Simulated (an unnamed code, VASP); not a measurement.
# WS2 (Tungstenite) in two plane-wave programs, part 2 of 3

Aim: how closely do two programs agree when they are given the same cell, functional and k mesh? The cell is taken from a series of runs on this material, whose earlier steps may have relaxed, scaled, displaced or heated it; both programs get it as it stands.

VASP 6.6.1 and the unnamed code.

So far: The structure; the unnamed code: zone-centre phonons, LDA.

### 3. VASP: zone-centre phonons, LDA

Level of this step: LDA, no spin polarisation; plane waves and PAW (W, S) (VASP).

The same cell, functional (in two slightly different forms) and mesh now go to VASP, with its own data sets.

Lines of VASP's logs that name or quote its potential files are left out.

INCAR reads:

```
SYSTEM = WS2
PREC = Accurate
ENCUT = 600
EDIFF = 1E-08
NELM = 120
ISMEAR = 0
SIGMA = 0.01
LREAL = .FALSE.
ALGO = Normal
GGA = PW92
NBANDS = 24
LASPH = .TRUE.
LORBIT = 11
LWAVE = .FALSE.
LCHARG = .FALSE.
ISIF = 2
IBRION = 8
LEPSILON = .TRUE.
GGA_COMPAT = .FALSE.
EFERMI = MIDGAP
KPAR = 2
```

POSCAR reads:

```
WS2
1.0
    3.1267237644      0.0000000000      0.0000000000
   -1.5633618822      2.7078222106      0.0000000000
    0.0000000000      0.0000000000     12.1710836080
W S
2 4
Direct
    0.3333333334      0.6666666668      0.2500000000
    0.6666666668      0.3333333334      0.7500000000
    0.3333333334      0.6666666668      0.6213873479
    0.6666666668      0.3333333334      0.1213873479
    0.3333333334      0.6666666668      0.8786126521
    0.6666666668      0.3333333334      0.3786126521
```

KPOINTS reads:

```
Automatic mesh
0
Gamma
6 6 2
0 0 0
```

Potentials, in the order of the species: W and S (LDA family, release 64).

On the command line:

```console
$ mpirun -np 2 vasp_std
```

Log:

```text
[banner, memory and clock lines left out]
running    2 mpi-ranks, on    1 nodes
 distrk:  each k-point on    1 cores,    2 groups
 distr:  one band on    1 cores,    1 groups

 POSCAR found type information on POSCAR W S
 POSCAR found :  2 types and       6 ions
|                                                                             |
|               ----> ADVICE to this user running VASP <----                  |
|                                                                             |
|     You enforced a specific xc type in the INCAR file but a different       |
|     [... a line on the potential file left out ...]
|     I HOPE YOU KNOW WHAT YOU ARE DOING!                                     |
|                                                                             |

 LDA part: xc-table for (Slater(with rela. corr.)+PW92), standard interpolation
 POSCAR, INCAR and KPOINTS ok, starting setup
 FFT: planning ... GRIDC
 FFT: planning ... GRID_SOFT
 FFT: planning ... GRID
 WAVECAR not read
 entering main loop
       N       E                     dE             d eps       ncg     rms          rms(c)
DAV:   1     0.201644211819E+03    0.20164E+03   -0.18032E+04   672   0.151E+03
DAV:   2    -0.385981720252E+02   -0.24024E+03   -0.23017E+03   888   0.293E+02
DAV:   3    -0.550758689984E+02   -0.16478E+02   -0.16356E+02   928   0.730E+01
DAV:   4    -0.553740299551E+02   -0.29816E+00   -0.29710E+00   848   0.108E+01
DAV:   5    -0.553828641739E+02   -0.88342E-02   -0.88300E-02   896   0.170E+00    0.411E+01
DAV:   6    -0.531323421599E+02    0.22505E+01   -0.94410E+00   952   0.151E+01    0.184E+01
DAV:   7    -0.528344578568E+02    0.29788E+00   -0.33080E+00   880   0.102E+01    0.848E+00
DAV:   8    -0.526873647207E+02    0.14709E+00   -0.48787E-01   928   0.441E+00    0.137E+00
DAV:   9    -0.526837795003E+02    0.35852E-02   -0.68182E-02   920   0.142E+00    0.478E-01
DAV:  10    -0.526817572942E+02    0.20222E-02   -0.14711E-02   960   0.662E-01    0.293E-01
DAV:  11    -0.526816474352E+02    0.10986E-03   -0.19211E-03   928   0.258E-01    0.701E-02
DAV:  12    -0.526815893935E+02    0.58042E-04   -0.30885E-04   944   0.109E-01    0.425E-02
DAV:  13    -0.526815899787E+02   -0.58521E-06   -0.26304E-05   880   0.283E-02    0.858E-03
DAV:  14    -0.526815895907E+02    0.38800E-06   -0.21517E-06   944   0.780E-03    0.413E-03
DAV:  15    -0.526815895946E+02   -0.39217E-08   -0.29083E-07   888   0.293E-03    0.351E-03
DAV:  16    -0.526815895845E+02    0.10069E-07   -0.22411E-08   680   0.803E-04    0.118E-03
DAV:  17    -0.526815895833E+02    0.12301E-08   -0.84829E-09   560   0.531E-04
   1 F= -.52681590E+02 E0= -.52681590E+02  d E =0.000000E+00
 Linear response reoptimize wavefunctions to high precision
DAV:   1    -0.526815895829E+02    0.37380E-09   -0.14849E-09   592   0.241E-04
DAV:   2    -0.526815895831E+02   -0.14279E-09   -0.36015E-10   520   0.128E-04
DAV:   3    -0.526815895831E+02    0.24556E-10   -0.10956E-10   528   0.547E-05
 Linear response G [H, r] |phi>, progress :
  Direction:   1
       N       E                     dE             d eps       ncg     rms
RMM:   1    -0.196938010164E+03   -0.19694E+03   -0.22662E+02  1754   0.942E+01
RMM:   2    -0.152374759227E+03    0.44563E+02   -0.21370E+01  1094   0.269E+01
RMM:   3    -0.152772954420E+03   -0.39820E+00   -0.11836E+00  1165   0.410E+00
RMM:   4    -0.152811734089E+03   -0.38780E-01   -0.53883E-02  1188   0.844E-01
RMM:   5    -0.152813676247E+03   -0.19422E-02   -0.47422E-03  1215   0.202E-01
RMM:   6    -0.152813887595E+03   -0.21135E-03   -0.48271E-04  1244   0.524E-02
RMM:   7    -0.152813898469E+03   -0.10874E-04   -0.18549E-05  1272   0.154E-02
RMM:   8    -0.152813900383E+03   -0.19143E-05    0.33718E-04  1315   0.608E-03
RMM:   9    -0.152813899959E+03    0.42459E-06    0.65824E-05  1346   0.380E-03
RMM:  10    -0.152813900254E+03   -0.29507E-06   -0.20486E-04  1225   0.301E-03
RMM:  11    -0.152813900720E+03   -0.46601E-06   -0.17212E-04  1081   0.282E-03
RMM:  12    -0.152813900507E+03    0.21278E-06    0.26423E-05   984   0.277E-03
RMM:  13    -0.152813900459E+03    0.47969E-07    0.50073E-06   952   0.276E-03
 Linear response G [H, r] |phi>, progress :
  Direction:   2
       N       E                     dE             d eps       ncg     rms
RMM:   1    -0.211597902474E+03   -0.21160E+03   -0.45168E+02  1748   0.921E+01
RMM:   2    -0.161216364769E+03    0.50382E+02   -0.20426E+01  1119   0.252E+01
RMM:   3    -0.161694710468E+03   -0.47835E+00   -0.14017E+00  1175   0.387E+00
RMM:   4    -0.161727408693E+03   -0.32698E-01   -0.51009E-02  1182   0.784E-01
RMM:   5    -0.161728821553E+03   -0.14129E-02   -0.48033E-03  1231   0.191E-01
RMM:   6    -0.161728956022E+03   -0.13447E-03   -0.37265E-04  1237   0.472E-02
RMM:   7    -0.161728963654E+03   -0.76315E-05   -0.95003E-05  1271   0.150E-02
[...]
RMM:   4    -0.170576740508E+01   -0.97549E-01   -0.14276E-01  1169   0.157E+00    0.928E-01
RMM:   5    -0.173248297786E+01   -0.26716E-01   -0.35586E-02  1119   0.763E-01    0.358E-01
RMM:   6    -0.173744141144E+01   -0.49584E-02   -0.30712E-03  1205   0.183E-01    0.294E-01
RMM:   7    -0.174210754563E+01   -0.46661E-02   -0.59059E-04  1180   0.769E-02    0.109E-01
RMM:   8    -0.174220285922E+01   -0.95314E-04   -0.80638E-04  1203   0.101E-01    0.436E-02
[...]
RMM:  12    -0.109776350396E+00   -0.78546E-08    0.47129E-08  3628   0.393E-05    0.748E-07
 first order change of Fermi-energy  -0.72436E-04
 force on displaced ion       1 direction 1 : -22.511   0.002   0.000
 Born effective charge ion    1 direction 1 :  -0.799   0.002   0.000
 Linear response progress:
  Degree of freedom:   2/  4
       N       E                     dE             d eps       ncg     rms          rms(c)
RMM:   1    -0.169154678501E+00   -0.16915E+00   -0.17873E-01  1447   0.164E+00
RMM:   2    -0.149196633427E+00    0.19958E-01   -0.93063E-03  1079   0.440E-01    0.198E-01
RMM:   3    -0.148348007441E+00    0.84863E-03   -0.11823E-03  1130   0.122E-01    0.118E-01
RMM:   4    -0.148190796867E+00    0.15721E-03   -0.21858E-04  1072   0.873E-02    0.489E-02
RMM:   5    -0.148321565517E+00   -0.13077E-03    0.20625E-05  1145   0.262E-02    0.145E-02
RMM:   6    -0.148363162145E+00   -0.41597E-04   -0.33498E-05  1149   0.115E-02    0.201E-03
RMM:   7    -0.148367713121E+00   -0.45510E-05   -0.15467E-05  1235   0.206E-03    0.155E-03
RMM:   8    -0.148365489272E+00    0.22238E-05   -0.23307E-06  1220   0.473E-04    0.653E-04
RMM:   9    -0.148368475898E+00   -0.29866E-05   -0.21406E-06  1226   0.340E-04    0.250E-04
RMM:  10    -0.148367938664E+00    0.53723E-06   -0.83941E-07  1298   0.127E-04    0.880E-05
RMM:  11    -0.148367793743E+00    0.14492E-06    0.22686E-07  1320   0.826E-05    0.121E-05
RMM:  12    -0.148367810295E+00   -0.16552E-07   -0.12509E-07  1338   0.685E-05    0.619E-06
RMM:  13    -0.148367802146E+00    0.81486E-08   -0.85609E-08  1339   0.642E-05    0.105E-06
 first order change of Fermi-energy   0.21831E-05
 force on displaced ion       1 direction 3 :  -0.000   0.000 -33.643
 Born effective charge ion    1 direction 3 :   0.000   0.000  -0.555
 Linear response progress:
  Degree of freedom:   3/  4
       N       E                     dE             d eps       ncg     rms          rms(c)
RMM:   1    -0.927218060138E-01   -0.92722E-01    0.44265E-03  4411   0.168E+00
RMM:   2    -0.912938593210E-01    0.14279E-02   -0.22567E-03  3130   0.280E-01    0.128E-01
RMM:   3    -0.915591162563E-01   -0.26526E-03   -0.19322E-04  3458   0.580E-02    0.754E-02
RMM:   4    -0.919201970578E-01   -0.36108E-03   -0.10862E-04  3333   0.440E-02    0.114E-02
RMM:   5    -0.918182614653E-01    0.10194E-03   -0.47997E-06  3526   0.125E-02    0.473E-03
RMM:   6    -0.918122883581E-01    0.59731E-05    0.16409E-07  3667   0.265E-03    0.194E-03
RMM:   7    -0.918281000768E-01   -0.15812E-04   -0.25302E-06  3463   0.151E-03    0.510E-04
RMM:   8    -0.918273305796E-01    0.76950E-06    0.38712E-07  3658   0.440E-04    0.144E-04
RMM:   9    -0.918270946547E-01    0.23592E-06   -0.31431E-07  3860   0.155E-04    0.850E-05
RMM:  10    -0.918264086990E-01    0.68596E-06    0.41192E-07  3598   0.117E-04    0.219E-05
RMM:  11    -0.918265758870E-01   -0.16719E-06   -0.32321E-08  3857   0.794E-05    0.522E-06
RMM:  12    -0.918266303862E-01   -0.54499E-07    0.25233E-07  3847   0.681E-05    0.216E-06
RMM:  13    -0.918266273313E-01    0.30550E-08    0.27644E-07  3587   0.636E-05    0.109E-06
RMM:  14    -0.918266241139E-01    0.32174E-08    0.24897E-07  3020   0.626E-05    0.294E-07
[...]
RMM:  22    -0.918266235981E-01   -0.40139E-10    0.21781E-07  2650   0.623E-05    0.324E-07
RMM:  23    -0.918266235672E-01    0.30833E-10    0.21872E-07  2647   0.623E-05    0.408E-07
RMM:  24    -0.918266235218E-01    0.45446E-10    0.21800E-07  2642   0.623E-05    0.508E-07
RMM:  25    -0.918266234360E-01    0.85847E-10    0.21893E-07  2630   0.623E-05    0.649E-07
RMM:  26    -0.918266235119E-01   -0.75927E-10    0.21933E-07  2641   0.623E-05    0.764E-07
RMM:  27    -0.918266235250E-01   -0.13111E-10    0.21935E-07  2634   0.623E-05    0.848E-07
RMM:  28    -0.918266235351E-01   -0.10085E-10    0.21749E-07  2622   0.622E-05    0.837E-07
RMM:  29    -0.918266235690E-01   -0.33888E-10    0.21903E-07  2611   0.622E-05    0.846E-07
 first order change of Fermi-energy  -0.20218E-05
 force on displaced ion       3 direction 1 : -10.921  -0.000  -0.001
 Born effective charge ion    3 direction 1 :   0.378  -0.000  -0.000
 Linear response progress:
  Degree of freedom:   4/  4
       N       E                     dE             d eps       ncg     rms          rms(c)
RMM:   1    -0.155137559843E+00   -0.15514E+00    0.64694E-03  1522   0.179E+00
RMM:   2    -0.149132082880E+00    0.60055E-02   -0.38615E-03  1102   0.349E-01    0.356E-01
RMM:   3    -0.149091175259E+00    0.40908E-04   -0.65592E-04  1159   0.104E-01    0.255E-01
RMM:   4    -0.149243588156E+00   -0.15241E-03   -0.23420E-04  1156   0.598E-02    0.354E-02
RMM:   5    -0.149267762403E+00   -0.24174E-04   -0.90852E-05  1161   0.307E-02    0.117E-02
RMM:   6    -0.149249014145E+00    0.18748E-04   -0.27234E-06  1209   0.961E-03    0.322E-03
RMM:   7    -0.149250277431E+00   -0.12633E-05    0.13347E-06  1243   0.228E-03    0.202E-03
RMM:   8    -0.149255605238E+00   -0.53278E-05    0.12447E-06  1262   0.120E-03    0.654E-04
RMM:   9    -0.149257171106E+00   -0.15659E-05   -0.63068E-07  1257   0.458E-04    0.292E-04
RMM:  10    -0.149257206055E+00   -0.34949E-07   -0.97954E-07  1298   0.210E-04    0.183E-04
RMM:  11    -0.149257120713E+00    0.85342E-07   -0.55242E-07  1294   0.123E-04    0.842E-05
RMM:  12    -0.149257162514E+00   -0.41801E-07   -0.82863E-07  1362   0.874E-05    0.267E-05
RMM:  13    -0.149257240959E+00   -0.78445E-07   -0.43844E-07  1339   0.564E-05    0.635E-06
RMM:  14    -0.149257245134E+00   -0.41758E-08   -0.33728E-07  1372   0.461E-05    0.261E-06
RMM:  15    -0.149257243700E+00    0.14341E-08   -0.31936E-07  1388   0.416E-05    0.100E-06
RMM:  16    -0.149257244313E+00   -0.61220E-09   -0.31310E-07  1094   0.400E-05    0.458E-07
RMM:  17    -0.149257244742E+00   -0.42974E-09   -0.28168E-07   955   0.397E-05    0.383E-07
RMM:  18    -0.149257244262E+00    0.48072E-09   -0.31243E-07   935   0.397E-05    0.260E-07
RMM:  19    -0.149257244157E+00    0.10470E-09   -0.27816E-07   941   0.397E-05    0.235E-07
RMM:  20    -0.149257244191E+00   -0.34034E-10   -0.31621E-07   926   0.397E-05    0.228E-07
RMM:  21    -0.149257243869E+00    0.32214E-09   -0.28312E-07   912   0.397E-05    0.224E-07
 first order change of Fermi-energy   0.77084E+00
 force on displaced ion       3 direction 3 :   0.000  -0.000 -19.099
 Born effective charge ion    3 direction 3 :   0.000   0.000   0.272
 Born effective charges drift removed
 Linear response finished
```

[end of part 2 of 3]

[Lines on the potential files, build, host, timing and source positions are cut from VASP's logs without a mark.]

[Logs are printed without paths, hosts, clocks, repeated set-up lines and the standing remarks that a program may print on its own settings, such as how far it seeks lower states.]

[Hosts, paths, dates, database ids (printed as entryN), source tags and the programs' standing remarks are cut or masked in the printed files.]

[VASP runs that did not converge can be left out without a line of their own.]
